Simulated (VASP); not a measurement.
# BeTe (F-43m) in VASP: single point with PBEsol

Aim: the single point of BeTe with PBEsol.

All numbers are computed with VASP 6.6.1; they aren't measurements. Logs are shortened: lines on timing, memory, paths and dates and some standing lists are left out, and cuts for length are marked.

## Step 1: The cell of the first run

The structure is cubic, space group F-43m (No. 216). The conventional cell has a = 5.663 Å, b = 5.663 Å, c = 5.663 Å, α = 90.00°, β = 90.00°, γ = 90.00°. Be (site symmetry -43m) has 4 Te at 2.45 Å within 3.2 Å. Te (site symmetry -43m) has 4 Be at 2.45 Å within 3.2 Å.

## Step 2: Single point, PBEsol

Input file INCAR:

```
SYSTEM = BeTe
ALGO     = Normal         ! electronic algorithm
EDIFF    = 1E-6           ! SCF threshold, eV
ENCUT    = 520            ! plane-wave cutoff, eV
GGA      = PS             ! functional
ISIF     = 2              ! what is computed and relaxed
ISMEAR   = 0              ! smearing method
LASPH    = .True.         ! aspherical terms in the spheres
LCHARG   = .True.         ! write CHGCAR
LELF     = .True.         ! ELF
LREAL    = .False.        ! projectors in reciprocal space
LUSENCCL = .False.      
LVHAR    = .True.       
LWAVE    = .False.        ! write WAVECAR
NBANDS   = 11             ! bands
NELM     = 80             ! most SCF steps
PREC     = Accurate       ! precision mode
SIGMA    = 0.01           ! smearing width, eV
```

Input file KPOINTS:

```
k-points
0
Gamma
  6 6 6
  0 0 0
```

Input file POSCAR:

```
BeTe
1.0
    0.0000000000      2.8314587876      2.8314587876
    2.8314587876      0.0000000000      2.8314587876
    2.8314587876      2.8314587876      0.0000000000
Be Te
1 1
Direct
    0.0000000000      0.0000000000      0.0000000000
    0.7500000000      0.7500000000      0.7500000000
```

Potentials or basis: VASP PAW PBE potentials, release 64 (Be, Te).

On the command line:

```sh
$ cat potpaw_PBE.64/Be/POTCAR potpaw_PBE.64/Te/POTCAR > POTCAR
$ mpirun -np 1 vasp_std > vasp.out
```

OUTCAR:

```text
SYSTEM = BeTe
   EDIFF = 1E-6
   ENCUT = 520
   GGA = PS
   ISIF = 2
   ISMEAR = 0
   LASPH = .True.
   LREAL = .False.
   NELM = 80
   PREC = Accurate

 ion  position               nearest neighbor table
   1  0.000  0.000  0.000-   2 2.45   2 2.45   2 2.45   2 2.45
   2  0.750  0.750  0.750-   1 2.45   1 2.45   1 2.45   1 2.45

  LATTYP: Found a face centered cubic cell.
 ALAT       =     5.6629175752

  Lattice vectors:

 A1 = (   0.0000000000,   2.8314587876,   2.8314587876)
 A2 = (   2.8314587876,   0.0000000000,   2.8314587876)
 A3 = (   2.8314587876,   2.8314587876,   0.0000000000)

Analysis of symmetry for initial positions (statically):
=====================================================================
 Subroutine PRICEL returns:
 Original cell was already a primitive cell.

 Routine SETGRP: Setting up the symmetry group for a
 face centered cubic supercell.

 Subroutine GETGRP returns: Found 24 space group operations
 (whereof 24 operations were pure point group operations)
 out of a pool of 48 trial point group operations.

The static configuration has the point symmetry T_d .

Analysis of symmetry for dynamics (positions and initial velocities):
=====================================================================
 Subroutine PRICEL returns:
 Original cell was already a primitive cell.

 Routine SETGRP: Setting up the symmetry group for a
 face centered cubic supercell.

 Subroutine GETGRP returns: Found 24 space group operations
 (whereof 24 operations were pure point group operations)
 out of a pool of 48 trial point group operations.

The dynamic configuration has the point symmetry T_d .

 Subroutine INISYM returns: Found 24 space group operations
 (whereof 24 operations are pure point group operations),
 and found     1 'primitive' translations

----------------------------------------------------------------------------------------

                                     Primitive cell

  volume of cell :      45.4005

  direct lattice vectors                    reciprocal lattice vectors
     0.000000000  2.831458788  2.831458788    -0.176587419  0.176587419  0.176587419
     2.831458788  0.000000000  2.831458788     0.176587419 -0.176587419  0.176587419
     2.831458788  2.831458788  0.000000000     0.176587419  0.176587419 -0.176587419

  length of vectors
     4.004287419  4.004287419  4.004287419     0.305858382  0.305858382  0.305858382

  position of ions in fractional coordinates (direct lattice)
     0.000000000  0.000000000  0.000000000
     0.750000000  0.750000000  0.750000000

  ion indices of the primitive-cell ions
   primitive index   ion index
                 1           1
                 2           2

----------------------------------------------------------------------------------------

 KPOINTS: k-points

Automatic generation of k-mesh.
 Grid dimensions read from file:
 generate k-points for:    6    6    6

 Generating k-lattice:

  Cartesian coordinates                     Fractional coordinates (reciprocal lattice)
    -0.029431237  0.029431237  0.029431237     0.166666667  0.000000000  0.000000000
     0.029431237 -0.029431237  0.029431237     0.000000000  0.166666667  0.000000000
     0.029431237  0.029431237 -0.029431237     0.000000000  0.000000000  0.166666667

  Length of vectors
     0.050976397  0.050976397  0.050976397

  Shift w.r.t. Gamma in fractional coordinates (k-lattice)
     0.000000000  0.000000000  0.000000000

 Subroutine IBZKPT returns following result:
 ===========================================

 Found     16 irreducible k-points:

 Following reciprocal coordinates:
            Coordinates               Weight
  0.000000  0.000000  0.000000      1.000000
  0.166667  0.000000  0.000000      8.000000
  0.333333  0.000000  0.000000      8.000000
  0.500000  0.000000  0.000000      4.000000
  0.166667  0.166667  0.000000      6.000000
  0.333333  0.166667  0.000000     24.000000
[... 8 lines left out ...]
 -0.333333  0.333333  0.166667     24.000000
 -0.333333  0.500000  0.166667     12.000000
   k-points           NKPTS =     16   k-points in BZ     NKDIM =     16   number of bands    NBANDS=     11
   number of dos      NEDOS =    301   number of ions     NIONS =      2
   total plane-waves  NPLWV =  27000
   dimension x,y,z NGX =    30 NGY =   30 NGZ =   30
   dimension x,y,z NGXF=    60 NGYF=   60 NGZF=   60
   ions per type =               1   1
   NGX,Y,Z   is equivalent  to a cutoff of  12.46, 12.46, 12.46 a.u.
   NGXF,Y,Z  is equivalent  to a cutoff of  24.91, 24.91, 24.91 a.u.
 SYSTEM =  BeTe
   PREC   = accura    normal or accurate (medium, high low for compatibility)
   ISTART =      0    job   : 0-new  1-cont  2-samecut
   ICHARG =      2    charge: 1-file 2-atom 10-const
   ISPIN  =      1    spin polarized calculation?
   LNONCOLLINEAR =      F non collinear calculations
   LSORBIT =      F    spin-orbit coupling
   LASPH  =      T    aspherical Exc in radial PAW
   ENCUT  =  520.0 eV  38.22 Ry    6.18 a.u.   7.45  7.45  7.45*2*pi/ulx,y,z
   NELM   =     80;   NELMIN=  2; NELMDL= -5     # of ELM steps
   EDIFF  = 0.1E-05   stopping-criterion for ELM
   LREAL  =      F    real-space projection
   EDIFFG = 0.1E-04   stopping-criterion for IOM
   NSW    =      0    number of steps for IOM
   IBRION =     -1    ionic relax: 0-MD 1-quasi-New 2-CG
   NFREE  =      0    steps in history (QN), initial steepest desc. (CG)
   ISIF   =      2    stress and relaxation
   ISYM   =      2    0-nonsym 1-usesym 2-fastsym
   POTIM  = 0.5000    time-step for ionic-motion
   TEBEG  =    0.0;   TEEND  =   0.0 temperature during run
   PSTRESS=    0.0 pullay stress
   NELECT =       8.0000    total number of electrons
   NUPDOWN=      -1.0000    fix difference up-down
   EMIN   =  10.00;   EMAX   =-10.00  energy-range for DOS
   EFERMI =   0.00;   METHOD = LEGACY
   ISMEAR =     0;   SIGMA  =   0.01  broadening in eV -4-tet -1-fermi 0-gaus
   EFERMI_NEDOS =   21; number of points for ismear=-14 and -15
   IALGO  =     38    algorithm
   IMIX   =      4    mixing-type and parameters
     AMIX     =   0.40;   BMIX     =  1.00
     AMIX_MAG =   1.60;   BMIX_MAG =  1.00
  volume/ion in A,a.u.               =      22.70       153.19
  Fermi-wavevector in a.u.,A,eV,Ry     =   0.917807  1.734403 11.461129  0.842369
  Thomas-Fermi vector in A             =   2.042817
   LORBIT       =      0    0 simple, 1 ext, 2 COOP (PROOUT), +10 PAW based schemes
   GGA     = PS    functional components
   LHFCALC =     F    Hartree Fock is set to
   AEXX    =    0.0000 exact exchange contribution
   IVDW    =     0    specifies the selected vdW correction
   LEPSILON=     F    determine dielectric tensor
   LRPA    =     F    only Hartree local field effects (RPA)
 non-spin polarized calculation
 Gauss-broadening in eV      SIGMA  =   0.01
  energy-cutoff  :      520.00
  volume of cell :       45.40
 maximum number of plane-waves:      1243
 NGX is ok and might be reduce to    30
   NGX = 15   NGY = 15   NGZ = 15

 number of electron       8.0000000 magnetization

 Free energy of the ion-electron system (eV)
  ---------------------------------------------------
  ext. energy  EPLUGINS =         0.00000000
  ---------------------------------------------------
  free energy    TOTEN  =        -8.20414373 eV

  energy without entropy =       -8.20414373  energy(sigma->0) =       -8.20414373

 E-fermi :   4.9148     XC(G=0):  -9.1358

 val. band max:        4.8236061903   @ k =   0.0000   0.0000   0.0000
 cond. band min:       6.7152377432   @ k =   0.5000   0.5000   0.0000
 fundamental gap:      1.8916315529
 Fermi energy:         4.9147603631

 k-point     1 :       0.0000    0.0000    0.0000
  band No.  band energies     occupation
      1      -7.4014      2.00000
      2       4.8236      2.00000
      3       4.8236      2.00000
      4       4.8236      2.00000
      5       8.4350      0.00000
      6       8.4350      0.00000
      7       8.4350      0.00000
      8       8.4371      0.00000
      9      12.9850      0.00000
     10      15.0281      0.00000
     11      15.0281      0.00000

 k-point     2 :       0.1667    0.0000    0.0000
  band No.  band energies     occupation
      1      -7.1482      2.00000
      2       2.8436      2.00000
      3       4.4545      2.00000
      4       4.4545      2.00000
      5       8.2118      0.00000
      6       8.9655      0.00000
      7       8.9655      0.00000
      8      10.4654      0.00000
      9      13.6019      0.00000
     10      13.8435      0.00000
     11      13.8435      0.00000

 k-point     3 :       0.3333    0.0000    0.0000
  band No.  band energies     occupation
      1      -6.5176      2.00000
      2       0.4171      2.00000
      3       3.9252      2.00000
      4       3.9252      2.00000
      5       7.9242      0.00000
      6       9.4138      0.00000
      7       9.4138      0.00000
      8      12.4554      0.00000
      9      13.9866      0.00000
     10      14.3546      0.00000
     11      14.3546      0.00000

 k-point     4 :       0.5000    0.0000    0.0000
  band No.  band energies     occupation
      1      -6.0930      2.00000
      2      -0.6478      2.00000
      3       3.7169      2.00000
      4       3.7169      2.00000
      5       7.8124      0.00000
      6       9.3853      0.00000
      7       9.3853      0.00000
      8      12.4919      0.00000
      9      15.5817      0.00000
     10      16.2225      0.00000
     11      16.2225      0.00000

 k-point     5 :       0.1667    0.1667    0.0000
  band No.  band energies     occupation
      1      -7.0631      2.00000
      2       3.1293      2.00000
      3       3.8330      2.00000
      4       3.8330      2.00000
      5       7.8241      0.00000
      6       9.7049      0.00000
      7       9.9408      0.00000
      8       9.9408      0.00000
      9      12.5555      0.00000
     10      14.2946      0.00000
     11      15.4584      0.00000
[... 99 lines left out ...]
 k-point    13 :       0.5000    0.5000    0.0000
  band No.  band energies     occupation
      1      -5.6175      2.00000
      2      -0.2190      2.00000
      3       2.2256      2.00000
      4       2.2256      2.00000
      5       6.7152      0.00000
      6       7.4569      0.00000
      7      14.4250      0.00000
      8      14.4250      0.00000
      9      16.2344      0.00000
     10      17.5584      0.00000
     11      18.1199      0.00000

 k-point    14 :       0.5000    0.3333    0.1667
  band No.  band energies     occupation
      1      -6.0429      2.00000
      2       0.4829      2.00000
      3       1.8184      2.00000
      4       2.8735      2.00000
      5       8.7157      0.00000
      6       9.7076      0.00000
      7       9.9942      0.00000
      8      12.4558      0.00000
      9      14.7833      0.00000
     10      15.1101      0.00000
     11      17.3402      0.00000

 k-point    15 :      -0.3333    0.3333    0.1667
  band No.  band energies     occupation
      1      -5.7289      2.00000
      2       0.0472      2.00000
      3       1.3850      2.00000
      4       2.4560      2.00000
      5       9.2427      0.00000
      6       9.4541      0.00000
      7      11.6459      0.00000
      8      11.9285      0.00000
      9      13.4183      0.00000
     10      16.6095      0.00000
     11      17.2490      0.00000

 k-point    16 :      -0.3333    0.5000    0.1667
  band No.  band energies     occupation
      1      -5.5932      2.00000
      2       0.1137      2.00000
      3       1.4879      2.00000
      4       1.7826      2.00000
      5       8.4481      0.00000
      6       9.0517      0.00000
      7      12.0515      0.00000
      8      12.3619      0.00000
      9      15.6550      0.00000
     10      16.4063      0.00000
     11      17.5686      0.00000

------------------------ aborting loop because EDIFF is reached ----------------------------------------

  FORCE on cell =-STRESS in cart. coord.  units (eV):
  Direction    XX          YY          ZZ          XY          YZ          ZX
  --------------------------------------------------------------------------------------
  -------------------------------------------------------------------------------------
  Total       -0.4205224     -0.4205224     -0.4205224      0.0000000      0.0000000     -0.0000000
  in kB      -14.8401748    -14.8401748    -14.8401748      0.0000000      0.0000000     -0.0000000
  external PRESSURE =     -14.8401748 kB  Pullay stress =       0.0000000 kB

 VOLUME and BASIS-vectors are now :
 -----------------------------------------------------------------------------
  energy-cutoff  :      520.00
  volume of cell :       45.40
      direct lattice vectors                 reciprocal lattice vectors
     0.000000000  2.831458788  2.831458788    -0.176587419  0.176587419  0.176587419
     2.831458788  0.000000000  2.831458788     0.176587419 -0.176587419  0.176587419
     2.831458788  2.831458788  0.000000000     0.176587419  0.176587419 -0.176587419

 POSITION                                       TOTAL-FORCE (eV/Angst)
 -----------------------------------------------------------------------------------
      0.00000      0.00000      0.00000         0.000000      0.000000      0.000000
      4.24719      4.24719      4.24719        -0.000000     -0.000000     -0.000000
 -----------------------------------------------------------------------------------
    total drift:                               -0.000000     -0.000000     -0.000000

  FREE ENERGIE OF THE ION-ELECTRON SYSTEM (eV)
  ---------------------------------------------------
  free  energy   TOTEN  =        -8.2041437279 eV

  energy  without entropy=       -8.2041437279  energy(sigma->0) =       -8.20414373
```

It took 7.3 s on 1 × NVIDIA H100 80GB with 1 thread of AMD EPYC 7R13 (Zen 3), shared host; peak memory 1.2 GiB.

What came out:

```
Free energy            : -8.2041 eV
Pressure               : -1.5 GPa
Band gap on the k mesh : 1.89 eV (least direct gap 3.61 eV)
```

Caveat: the PAW data sets were made with another functional, which shifts forces and pressure a little; spin-orbit coupling is left out, which moves the levels of the heavy elements.
